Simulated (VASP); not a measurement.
Write the native input for VASP 6.6.1 that does the following.

```yaml
Task: single point
Functional: r2SCAN
Potentials_or_basis: VASP PAW PBE potentials, release 64 (Ru_sv, Ir_sv_GW)
Cutoff: 660 eV
k_mesh: 9 × 9 × 6
Occupations: gaussian, width 0.1 eV
Spin: no spin polarisation
Dipole_correction: no
Second_run: valence_matched
Further_INCAR_settings: ALGO = Normal; EDIFF = 1e-06; NBANDS = 24
```

IrRu:

```
Ru Ir
1.0
     2.72491    0.00000    0.00000
    -1.36246    2.35984    0.00000
     0.00000    0.00000    4.33070
Ru Ir
1 1
Direct
  0.66667 0.33333 0.00000
  0.00000 0.00000 0.50000
```

The input as run:

POSCAR

```
IrRu
1.0
    2.7249110840      0.0000000000      0.0000000000
   -1.3624555420      2.3598422218      0.0000000000
    0.0000000000      0.0000000000      4.3306976446
Ru Ir
1 1
Direct
    0.6666666667      0.3333333333      0.0000000000
    0.0000000000      0.0000000000      0.5000000000
```

INCAR.step1

```
SYSTEM = IrRu
  PREC = Accurate
  ENCUT = 660
  ISMEAR = 0
  SIGMA = 0.1
  LREAL = .FALSE.
  LASPH = .TRUE.
  NELM = 120
  NBANDS = 24
  GGA = PE
  ALGO = Normal
  EDIFF = 1E-5
  LWAVE = .TRUE.
  LCHARG = .FALSE.
  GGA_COMPAT = .FALSE.
```

INCAR.step2

```
SYSTEM = IrRu
  PREC = Accurate
  ENCUT = 660
  EDIFF = 1E-6
  ISMEAR = 0
  SIGMA = 0.1
  LREAL = .FALSE.
  LASPH = .TRUE.
  NELM = 120
  ALGO = Normal
  ISIF = 2
  LWAVE = .FALSE.
  LCHARG = .TRUE.
  METAGGA = R2SCAN
  LMIXTAU = .TRUE.
  LELF = .TRUE.
  LVHAR = .TRUE.
  NBANDS = 24
  ISTART = 1
  GGA_COMPAT = .FALSE.
```

KPOINTS

```
regular mesh
0
G
  9 9 6
  0 0 0
```

Potentials or basis: VASP PAW PBE potentials, release 64 (Ru_sv, Ir_sv_GW).

The run is started by

```console
$ cat potpaw_PBE.64/Ru_sv/POTCAR potpaw_PBE.64/Ir_sv_GW/POTCAR > POTCAR
$ cp INCAR.step1 INCAR
$ mpirun -np 1 vasp_std > vasp.out
$ cp INCAR.step2 INCAR
$ mpirun -np 1 vasp_std > vasp.out
```

Results of the run:

- Pressure: -1.7 GPa

Caveat: the PAW data sets were made with another functional, which shifts forces and pressure a little.

Wall time 100 s on 1 thread of Intel(R) Xeon(R) Platinum 8559C (Emerald Rapids) (shared host), peak memory 0.2 GiB.
